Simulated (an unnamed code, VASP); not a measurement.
**CdS (Greenockite): VASP beside the unnamed code**

One calculation is typed for both programs; each brings its own data sets. How far apart do they land? The cell is taken from a series of runs on this material, whose earlier steps may have relaxed, scaled, displaced or heated it; both programs get it as it stands.

Program: the unnamed code. Level of theory: plane waves, with VASP 6.6.1 beside it; HSE06 with D3(BJ). Results are calculated unless marked as measured.

## 1. The structure

Symmetry: P6_3mc, No. 186, hexagonal system. The conventional cell has a = 4.144 Å, b = 4.144 Å, c = 6.736 Å, α = 90.00°, β = 90.00°, γ = 120.00°. Nearest to Cd lie 4 S at 2.53 to 2.54 Å. Nearest to S lie 4 Cd at 2.53 to 2.54 Å. Farther neighbours and most contacts between anions are not listed.

## 2. The unnamed code: single point, HSE06 with D3(BJ)

Unnamed-code runs on PAW files that the input asks for by source.

A single point takes one fixed geometry, so differences don't come from the geometry; what else differs is listed under the comparison.

Input file input.yaml:

```yaml
crystal:
  lattice:
    - [4.1438683056, 0.0, 0.0]
    - [-2.0719341528, 3.5886952226, 0.0]
    - [0.0, 0.0, 6.7362897817]
  atoms:
    - { symbol: Cd, position: [0.3333333333, 0.6666666667, -0.000859057] }
    - { symbol: Cd, position: [0.6666666667, 0.3333333333, 0.499140943] }
    - { symbol: S, position: [0.3333333333, 0.6666666667, 0.375859057] }
    - { symbol: S, position: [0.6666666667, 0.3333333333, 0.875859057] }
kpoints:
  mp_grid: { grid: [4, 4, 2] }
hamiltonian:
  xc: hse06
  pseudopotentials: { kind: paw, source: dft }
  dispersion: d3bj
scf:
  occupations: { method: fixed }
  n_extra_bands: 5
  lower_state_search: "off"
  convergence: { dr2_threshold: 1.0e-09 }
output:
  eigenvalues: true
```

The run is started by

```console
dft run input.yaml --threads 8 --pin off --max-ram 18432MiB --backend cpu --events-out ev --progress --plain --runs-dir out
```

Numbers of over 12 decimals in the logs are rounded to 6 here.

The program printed:

```text
scf.n_extra_bands = 5 over 26 filled bands (N_el = 52.0): the run solves 31 bands
Engine: dft, aarch64-unknown-linux-gnu
Pseudopotentials: kind: paw
Pseudopotential: Cd, paw, valence charge 20, recommended cutoff 520 eV (normal), Cd.paw
Pseudopotential: S, paw, valence charge 6, recommended cutoff 510 eV (normal), S.paw
Functional definition: HSE06
  parameter a = 0.25
  parameter omega = 0.11/bohr
  exchange = pbe_x - a*pbe_x_sr(omega) + a*exact_x_sr(omega)
  correlation = pbe_c
davidson cushion auto → on  (no smearing: the cushion is to keep the highest requested band from converging to the state above it; pin scf.eigensolver.cushion to override)
Crystal: 4 atoms, lattice volume = 100.176 Å³
Basis set: ecut = 520 eV, 2731 PW (Γ)
Bands: 31, of which v1, the nominal top of the filled ones, is band 26 counted from 1 (25 counted from 0)
Symmetry: 12 space group operations
Space group: P63mc (ITA 186), of the structure as read, at distance tolerance 4.6e-5 Å
k-points: 8 of 32
Non-local potential: Cd, projectors of the file, l = 0: 3, l = 1: 3, l = 2: 2, l = 3: 2
Non-local potential: S, projectors of the file, l = 0: 2, l = 1: 2, l = 2: 2
PAW form: soft (Blöchl's): semilocal exchange-correlation on the pseudo side does not see the compensation charge
PAW frozen core: Cd, regenerated for the run's functional, and the local potential with it (the file was generated under x = pbe(κ = 0.804, μ = 0.219515), c = pbe(β = 0.066725))
PAW frozen core: S, regenerated for the run's functional, and the local potential with it (the file was generated under x = pbe(κ = 0.804, μ = 0.219515), c = pbe(β = 0.066725))
PAW one-centre angular grid: Cd, 590 points (default); XC on 64 Gauss nodes
PAW one-centre angular grid: S, 110 points (default); XC on 64 Gauss nodes
Initial density: superposition of atomic densities (chi_scale 0.1, normalization cell, long waves kept (reshape's long-wave potential 0.00 eV rms))
Initial wavefunctions: pseudopotential atomic-orbital guess
Functional: x = pbe(κ = 0.804, μ = 0.219515), c = pbe(β = 0.066725), warm-up for x = pbe(κ = 0.804, μ = 0.219515) + 0.25 (exact − pbe) at short range (hse, ω = 0.207870 Å⁻¹), c = pbe(β = 0.066725); HSE06 as pw.x's `hse` composes it (authors' and Libxc's form: `xc: wpbeh`)
SCF iter   1: F=—  HF=-18319.919008 eV  |F-HF|=—  |Δ(HF+E_count)|=         —  Δρ=3.13e-2  dr2=7.60e-1  ethr=1.00e-1  ⟨swp⟩=6.5  Hψ=737  notcnv=0
preconditioner: auto → none  [insulator: Δε(μ)=1.397 eV  Ē_g=11.579 eV  n_scr=22 (ndim 8)  ℏωp=22.3 eV  f_vac=0.075]
SCF iter   2: F=—  HF=-18319.859026 eV  |F-HF|=—  |Δ(HF+E_count)|=   6.00e-2  Δρ=1.46e-2  dr2=9.91e-2  ethr=1.46e-3  ⟨swp⟩=4.9  Hψ=825  notcnv=0  defer=4
SCF iter   3: F=—  HF=-18319.858495 eV  |F-HF|=—  |Δ(HF+E_count)|=   5.31e-4  Δρ=6.21e-3  dr2=1.85e-2  ethr=1.91e-4  ⟨swp⟩=3.2  Hψ=650  notcnv=0  defer=4
SCF iter   4: F=—  HF=-18319.861643 eV  |F-HF|=—  |Δ(HF+E_count)|=   3.15e-3  Δρ=1.69e-3  dr2=3.69e-3  ethr=3.56e-5  ⟨swp⟩=3.1  Hψ=695  notcnv=0
iter 5 solved again at ethr=7.33e-8 eV; its pass at ethr=7.10e-6 eV (dr2=3.81e-5 eV) is discarded
SCF iter   5: F=-18319.860553 eV  HF=-18319.860556 eV  |F-HF|=3.14e-6  |Δ(HF+E_count)|=   1.09e-3  Δρ=3.01e-4  dr2=3.94e-5  ethr=7.33e-8  ⟨swp⟩=4.2  Hψ=1477  notcnv=0
SCF 1 stopped early in 5 iterations: F = -18319.860553 eV  dr2 = 3.94e-5
  greatest PAW one-centre occupation: 0.999 electrons in one spin orbital (limit 2), on the Cd atom at site 1 (counted from 0), in its partial waves of l = 0
Initial density: handed on by an earlier stage of this run
Initial wavefunctions: those handed on with the density
Functional: x = pbe(κ = 0.804, μ = 0.219515) + 0.25 (exact − pbe) at short range (hse, ω = 0.207870 Å⁻¹), c = pbe(β = 0.066725); HSE06 as pw.x's `hse` composes it (authors' and Libxc's form: `xc: wpbeh`)
Exchange kernel: α = 0.2500, screened, ω = 0.2079 Å⁻¹, Wigner–Seitz truncation, v(0) = 1025.9493 eV·Å³, q-mesh 4×4×2, nearest image of the exchange supercell L = 13.47 Å, pair-density grid 24×24×36, without the augmentation charges, whose exchange is taken in its separable form by FFT convolution over the k-point mesh (sized by the pseudopotential files, 27×27×54 at the most), smooth part of the exact exchange by density-matrix convolution
Frozen-core exchange: fock
SCF iter   1: F=—  HF=-18328.537665 eV  |F-HF|=—  |Δ(HF+E_count)|=         —  Δρ=7.04e-3  dr2=3.83e-2  ethr=7.59e-7  ⟨swp⟩=7.5  Hψ=1432  notcnv=0
preconditioner: auto → none  [insulator: Δε(μ)=2.194 eV  Ē_g=13.305 eV  n_scr=22 (ndim 8)  ℏωp=22.3 eV  f_vac=0.130]
SCF iter   2: F=—  HF=-18328.527186 eV  |F-HF|=—  |Δ(HF+E_count)|=   1.05e-2  Δρ=1.61e-3  dr2=3.04e-3  ethr=7.59e-7  ⟨swp⟩=4.0  Hψ=969  notcnv=0
SCF iter   3: F=—  HF=-18328.541200 eV  |F-HF|=—  |Δ(HF+E_count)|=   1.40e-2  Δρ=1.39e-3  dr2=1.40e-3  ethr=7.59e-7  ⟨swp⟩=4.5  Hψ=957  notcnv=0
SCF iter   4: F=—  HF=-18328.540867 eV  |F-HF|=—  |Δ(HF+E_count)|=   3.33e-4  Δρ=2.53e-4  dr2=6.38e-5  ethr=7.59e-7  ⟨swp⟩=3.0  Hψ=745  notcnv=0
SCF iter   5: F=-18328.541053 eV  HF=-18328.541054 eV  |F-HF|=1.26e-6  |Δ(HF+E_count)|=   1.87e-4  Δρ=9.59e-5  dr2=5.76e-6  ethr=8.75e-8  ⟨swp⟩=4.4  Hψ=692  notcnv=0
SCF 2 stopped early in 5 iterations: F = -18328.541053 eV  dr2 = 5.76e-6
  greatest PAW one-centre occupation: 1.000 electrons in one spin orbital (limit 2), on the Cd atom at site 0 (counted from 0), in its partial waves of l = 0
hybrid outer 1: dexx = +1.613e-2 eV, tail = 3.74e-5 eV
Exchange kernel: α = 0.2500, screened, ω = 0.2079 Å⁻¹, Wigner–Seitz truncation, v(0) = 1025.9493 eV·Å³, q-mesh 4×4×2, nearest image of the exchange supercell L = 13.47 Å, pair-density grid 24×24×36, without the augmentation charges, whose exchange is taken in its separable form by FFT convolution over the k-point mesh (sized by the pseudopotential files, 27×27×54 at the most), smooth part of the exact exchange by density-matrix convolution
Frozen-core exchange: fock
SCF iter   1: F=—  HF=-18328.541005 eV  |F-HF|=—  |Δ(HF+E_count)|=         —  Δρ=4.44e-5  dr2=6.79e-7  ethr=3.59e-7  ⟨swp⟩=3.1  Hψ=605  notcnv=0
preconditioner: auto → none  [insulator: Δε(μ)=2.236 eV  Ē_g=13.244 eV  n_scr=22 (ndim 8)  ℏωp=22.3 eV  f_vac=0.135]
iter 2 solved again at ethr=8.44e-11 eV; its pass at ethr=1.21e-9 eV (dr2=4.39e-8 eV) is discarded
SCF iter   2: F=—  HF=-18328.541005 eV  |F-HF|=—  |Δ(HF+E_count)|=   2.87e-7  Δρ=1.45e-5  dr2=6.27e-8  ethr=8.44e-11  ⟨swp⟩=2.8  Hψ=1414  notcnv=0
SCF iter   3: F=—  HF=-18328.541005 eV  |F-HF|=—  |Δ(HF+E_count)|=   5.34e-9  Δρ=6.86e-6  dr2=9.33e-9  ethr=8.44e-11  ⟨swp⟩=3.0  Hψ=619  notcnv=0
SCF iter   4: F=—  HF=-18328.541005 eV  |F-HF|=—  |Δ(HF+E_count)|=   2.30e-8  Δρ=1.74e-6  dr2=3.09e-9  ethr=1.51e-11  ⟨swp⟩=4.8  Hψ=837  notcnv=0  defer=2
SCF iter   5: F=-18328.541005 eV  HF=-18328.541005 eV  |F-HF|=4.37e-11  |Δ(HF+E_count)|=   1.06e-9  Δρ=3.05e-7  dr2=8.95e-11  ethr=5.83e-12  ⟨swp⟩=3.2  Hψ=720  notcnv=0
SCF 3 converged in 5 iterations: F = -18328.541005 eV  dr2 = 8.95e-11
  greatest PAW one-centre occupation: 1.000 electrons in one spin orbital (limit 2), on the Cd atom at site 1 (counted from 0), in its partial waves of l = 0
hybrid outer 2: dexx = +4.080e-7 eV, tail = 1.60e-8 eV, Δε = 1.49e-3 eV (about 3.65e-5 eV left of the loop's levels)
hybrid SCF converged: 2 outer / 10 inner (+5 warm-up), last move |dexx| = 4.08e-7 eV, tail = 1.60e-8 eV
Stability not checked: this state was not tested for a lower state beside it, because the functional holds exact exchange (a hybrid, or Hartree-Fock), whose exchange loop this test does not read (fock_operator; see scf.lower_state_search)
Free energy (F): -18328.541005 eV
Frozen-core exchange: fock
Harris-Foulkes:  -18328.541005 eV  (|F-HF|=4.37e-11)
Internal energy: -18328.541005 eV  (E = F + TS)
E sigma→0 (E₀):  -18328.541005 eV
Fermi energy:    6.100989 eV
--- Per-component energies (eV) ---
  E_band       = -1147.212576
  E_kinetic    = 1671.834528
  E_local      = -11712.892890  (includes V_loc(G=0)·N_el)
  E_nonlocal   = 3323.593031
  E_hartree    = 3755.570060
  E_xc         = -472.838672
  E_vxc        = -579.853696  (∫ρ·V_xc dr)
  E_exx        = -199.372820  (= α·E_x^exact, valence–valence)
  E_paw        = -9303.691048  (= ΣΔE_a)
  E_vpaw       = -962.290111  (= ΣTr[D̂ρ^β])
  E_aug_tail   = 0.000255  (compensation charges beyond the density's cutoff)
  E_ewald      = -5387.900175
  E_disp       = -1.453819  (pairwise vdW)
  E_core_change = -1.389455  (= ΣΔE_core)
  E_smearing   = -0.000000  (= −TS)
  E_closure    = 0.000000  (closes the sum)
  Σ components = -18328.541005   (vs F -18328.541005, Δ=3.64e-12)
--- Band table (eV; the first three rows and the last of 8) ---
  k-point 0: bands = [... 22 lower, 5.2962, 6.0626, 6.1010, 6.1010, 8.3365, 9.9786, 13.7345, 13.7345, ... 1 higher]
  k-point 1: bands = [... 22 lower, 5.6853, 5.6853, 5.6853, 5.6853, 10.0273, 10.0273, 13.4040, 13.4040, ... 1 higher]
  k-point 2: bands = [... 22 lower, 4.0992, 4.6605, 5.5877, 5.6982, 10.1416, 11.2351, 12.7175, 13.6278, ... 1 higher]
  k-point 7: bands = [... 22 lower, 3.9596, 3.9596, 4.8589, 4.8589, 11.4918, 11.4918, 13.1054, 13.1054, ... 1 higher]
```

The job ended after 6 s (8 threads of Arm Neoverse V2, shared host; peak memory 1.5 GiB).

In the SCF lines HF is the Harris–Foulkes energy and dr2 the Hartree energy of the density residual, in eV; the loop may stop once dr2 is under the threshold and the program's other checks hold. Hψ counts applications of the Hamiltonian.

## 3. VASP: single point, HSE06 with D3(BJ)

The same cell, functional and mesh now go to VASP, with its own data sets.

Lines of VASP's logs that name or quote its potential files are left out.

The run reads the wave functions of an earlier VASP run, which isn't shown here.

Input file INCAR:

```
SYSTEM = CdS
PREC = Accurate
ENCUT = 400
EDIFF = 1E-06
NELM = 100
ISMEAR = 0
SIGMA = 0.01
LREAL = .FALSE.
ALGO = Normal
LHFCALC = .TRUE.
AEXX = 0.25
GGA = PE
HFSCREEN = 0.208
IVDW = 12
VDW_S6 = 1
VDW_S8 = 2.31
VDW_A1 = 0.383
VDW_A2 = 5.685
LASPH = .TRUE.
NBANDS = 24
PRECFOCK = Fast
LORBIT = 11
LWAVE = .FALSE.
LCHARG = .FALSE.
KPAR = 4
NCORE = 2
ISIF = 2
```

Input file POSCAR:

```
CdS
1.0
    4.1438683056      0.0000000000      0.0000000000
   -2.0719341528      3.5886952226      0.0000000000
    0.0000000000      0.0000000000      6.7362897817
Cd S
2 2
Direct
    0.3333333333      0.6666666667      0.9991409430
    0.6666666667      0.3333333333      0.4991409430
    0.3333333333      0.6666666667      0.3758590570
    0.6666666667      0.3333333333      0.8758590570
```

Input file KPOINTS:

```
Automatic mesh
0
Gamma
4 4 2
0 0 0
```

The projector-augmented-wave data sets are Cd and S (PBE family, release 64).

The run is started by

```console
mpirun -np 8 vasp_std
```

The program printed:

```text
[banner, memory and clock lines left out]
running    8 mpi-ranks, on    1 nodes
 distrk:  each k-point on    2 cores,    4 groups
 distr:  one band on    2 cores,    1 groups

 POSCAR found type information on POSCAR CdS
 POSCAR found :  2 types and       4 ions
 LDA part: xc-table for (Slater+PW92), standard interpolation
 found WAVECAR, reading the header
 POSCAR, INCAR and KPOINTS ok, starting setup
 FFT: planning ... GRIDC
 FFT: planning ... GRID_SOFT
 FFT: planning ... GRID
 reading WAVECAR
 the WAVECAR file was read successfully
 initial charge from wavefunction
 entering main loop
       N       E                     dE             d eps       ncg     rms          rms(c)
DAV:   1    -0.152054670772E+02   -0.15205E+02   -0.79556E-01   392   0.741E+00    0.239E+00
DAV:   2    -0.152120341771E+02   -0.65671E-02   -0.84914E-02   440   0.323E+00    0.137E+00
DAV:   3    -0.152101989307E+02    0.18352E-02   -0.73108E-03   472   0.895E-01    0.877E-01
DAV:   4    -0.152098930058E+02    0.30592E-03   -0.83592E-04   456   0.241E-01    0.535E-01
DAV:   5    -0.152098181667E+02    0.74839E-04   -0.11397E-04   432   0.702E-02    0.319E-01
DAV:   6    -0.152097927227E+02    0.25444E-04   -0.16450E-05   440   0.293E-02    0.186E-01
DAV:   7    -0.152097824658E+02    0.10257E-04   -0.36867E-06   432   0.149E-02    0.107E-01
DAV:   8    -0.152097787166E+02    0.37491E-05   -0.17788E-06   368   0.977E-03    0.618E-02
DAV:   9    -0.152097773986E+02    0.13180E-05   -0.72249E-07   296   0.628E-03    0.363E-02
DAV:  10    -0.152097768855E+02    0.51313E-06   -0.27758E-07   280   0.401E-03
   1 F= -.16663310E+02 E0= -.16663310E+02  d E =-.423652E-40
```

OUTCAR, selected parts (step 3):

```text
ion  position               nearest neighbor table
   1  0.333  0.667  0.999-   4 2.53   4 2.53   4 2.53   3 2.54
   2  0.667  0.333  0.499-   3 2.53   3 2.53   3 2.53   4 2.54
   3  0.333  0.667  0.376-   2 2.53   2 2.53   2 2.53   1 2.54
   4  0.667  0.333  0.876-   1 2.53   1 2.53   1 2.53   2 2.54

  LATTYP: Found a hexagonal cell.
 ALAT       =     4.1438683056
 C/A-ratio  =     1.6256042144

 Subroutine GETGRP returns: Found 12 space group operations
 (whereof  6 operations were pure point group operations)

The static configuration has the point symmetry C_3v.
 The point group associated with its full space group is C_6v.

 Found      8 irreducible k-points:

   k-points           NKPTS =      8   k-points in BZ     NKDIM =     32   number of bands    NBANDS=     24

   dimension x,y,z NGX =    28 NGY =   28 NGZ =   48
   dimension x,y,z NGXF=    56 NGYF=   56 NGZF=   96

   ENCUT  =  400.0 eV  29.40 Ry    5.42 a.u.   6.76  6.76 10.99*2*pi/ulx,y,z

   NELECT =      36.0000    total number of electrons

 k-points in reciprocal lattice and weights: Automatic mesh
   0.00000000  0.00000000  0.00000000       0.031
   0.25000000  0.00000000  0.00000000       0.188
   0.50000000  0.00000000  0.00000000       0.094
   0.25000000  0.25000000  0.00000000       0.188
   0.00000000  0.00000000  0.50000000       0.031
   0.25000000  0.00000000  0.50000000       0.188
   0.50000000  0.00000000  0.50000000       0.094
   0.25000000  0.25000000  0.50000000       0.188

  exchange ACFDT corr.  =         0.00000000  see jH, gK, PRB 81, 115126

 average (electrostatic) potential at core
       1 -32.8849       2 -32.8849       3 -85.5893       4 -85.5893

 E-fermi :   0.6770

 k-point     1 :       0.0000    0.0000    0.0000
  band No.  band energies     occupation
    ...
     14      -0.2219      2.00000
     15      -0.2219      2.00000
     16       0.5468      2.00000
     17       0.5848      2.00000
     18       0.5848      2.00000
     19       2.8244      0.00000
     20       4.4599      0.00000
     21       8.2138      0.00000
     22       8.2138      0.00000
     23       8.5484      0.00000
    ...

 k-point     2 :       0.2500    0.0000    0.0000
  band No.  band energies     occupation
    ...
     14      -1.9877      2.00000
     15      -1.4231      2.00000
     16      -0.8590      2.00000
     17       0.0705      2.00000
     18       0.1812      2.00000
     19       4.6333      0.00000
     20       5.7145      0.00000
     21       7.2136      0.00000
     22       8.1158      0.00000
     23       8.8312      0.00000
    ...

 k-point     3 :       0.5000    0.0000    0.0000
  band No.  band energies     occupation
    ...
     14      -3.1199      2.00000
     15      -2.2089      2.00000
     16      -1.4039      2.00000
     17      -0.7721      2.00000
     18      -0.2165      2.00000
     19       5.4356      0.00000
     20       5.5032      0.00000
     21       6.6720      0.00000
     22       8.2575      0.00000
     23       8.7609      0.00000
    ...

 Edisp (eV)   -1.45353

  Total      -0.87973    -0.87973    -0.96289     0.00000     0.00000    -0.00000
  in kB     -14.07015   -14.07015   -15.40009     0.00000     0.00000    -0.00000
  external pressure =      -14.51 kB  Pullay stress =        0.00 kB

  energy-cutoff  :      400.00
  volume of cell :      100.18
      direct lattice vectors                 reciprocal lattice vectors
     4.143868306  0.000000000  0.000000000     0.241320410  0.139326404  0.000000000
    -2.071934153  3.588695223  0.000000000     0.000000000  0.278652808  0.000000000
     0.000000000  0.000000000  6.736289782     0.000000000  0.000000000  0.148449671

 POSITION                                       TOTAL-FORCE (eV/Angst)
 -----------------------------------------------------------------------------------
     -0.00000      2.39246      6.73050         0.000000      0.000000      0.012315
      2.07193      1.19623      3.36236        -0.000000      0.000000      0.012315
     -0.00000      2.39246      2.53190        -0.000000     -0.000000     -0.012315
      2.07193      1.19623      5.90004         0.000000      0.000000     -0.012315
 -----------------------------------------------------------------------------------
    total drift:                               -0.000014      0.000007     -0.000019

  FREE ENERGIE OF THE ION-ELECTRON SYSTEM (eV)
  ---------------------------------------------------
  free  energy   TOTEN  =       -16.6633095111 eV

  energy  without entropy=      -16.6633095111  energy(sigma->0) =      -16.66330951

 total charge
# of ion       s       p       d       tot
------------------------------------------
    1        0.396   0.318   9.604  10.318
    2        0.396   0.318   9.604  10.318
    3        1.311   2.432   0.000   3.744
    4        1.311   2.432   0.000   3.744
--------------------------------------------------
tot          3.415   5.501  19.208  28.124

[... 3 further parts left out ...]
```

The run ends at a pressure of -1.45 GPa, with forces up to 0.012 eV/Å.

## 4. Comparison

Known differences besides the potentials themselves: exact exchange at q = 0 is treated differently, which shows on coarse meshes; VASP keeps PBE cores, the unnamed code makes them for the functional; fixed occupations in the unnamed code, narrow Gaussian smearing in VASP; the data sets hold 52 valence electrons in the unnamed code (on PAW files that the input asks for by source) and 36 in VASP; the cutoff is 520 eV in the unnamed code and 400 eV in VASP; VASP takes a coarser grid for exact exchange (PRECFOCK = Fast). Total energies have different zeros and are not compared.

The two programs side by side:

```tsv
quantity	unnamed code	VASP	difference
gap on the k mesh (eV)	2.236	2.240	-0.004
```

A gap on the mesh is an upper bound, since the band edges may lie between its points.

## 5. What came out

```yaml
difference_in_gap_on_the_k_mesh_single_point_hse06_with_d3_bj: -0.0041 eV
```

The difference in gap on the k mesh is -0.0041 eV (single point, HSE06 with D3(BJ)), within the 0.08 eV picked in this series as the mark of a large difference. The data sets hold unlike numbers of valence electrons (52 in the unnamed code and 36 in VASP), so part of the differences may come from the potentials. How closely two codes agree says nothing of how well the functional describes the real material.

[Lines on the potential files, build, host, timing and source positions are cut from VASP's logs without a mark.]

[Logs are printed without paths, hosts, clocks, repeated set-up lines and the standing remarks that a program may print on its own settings, such as how far it seeks lower states.]

[Hosts, paths, dates, database ids (printed as entryN), source tags and the programs' standing remarks are cut or masked in the printed files.]

[VASP runs that did not converge can be left out without a line of their own.]
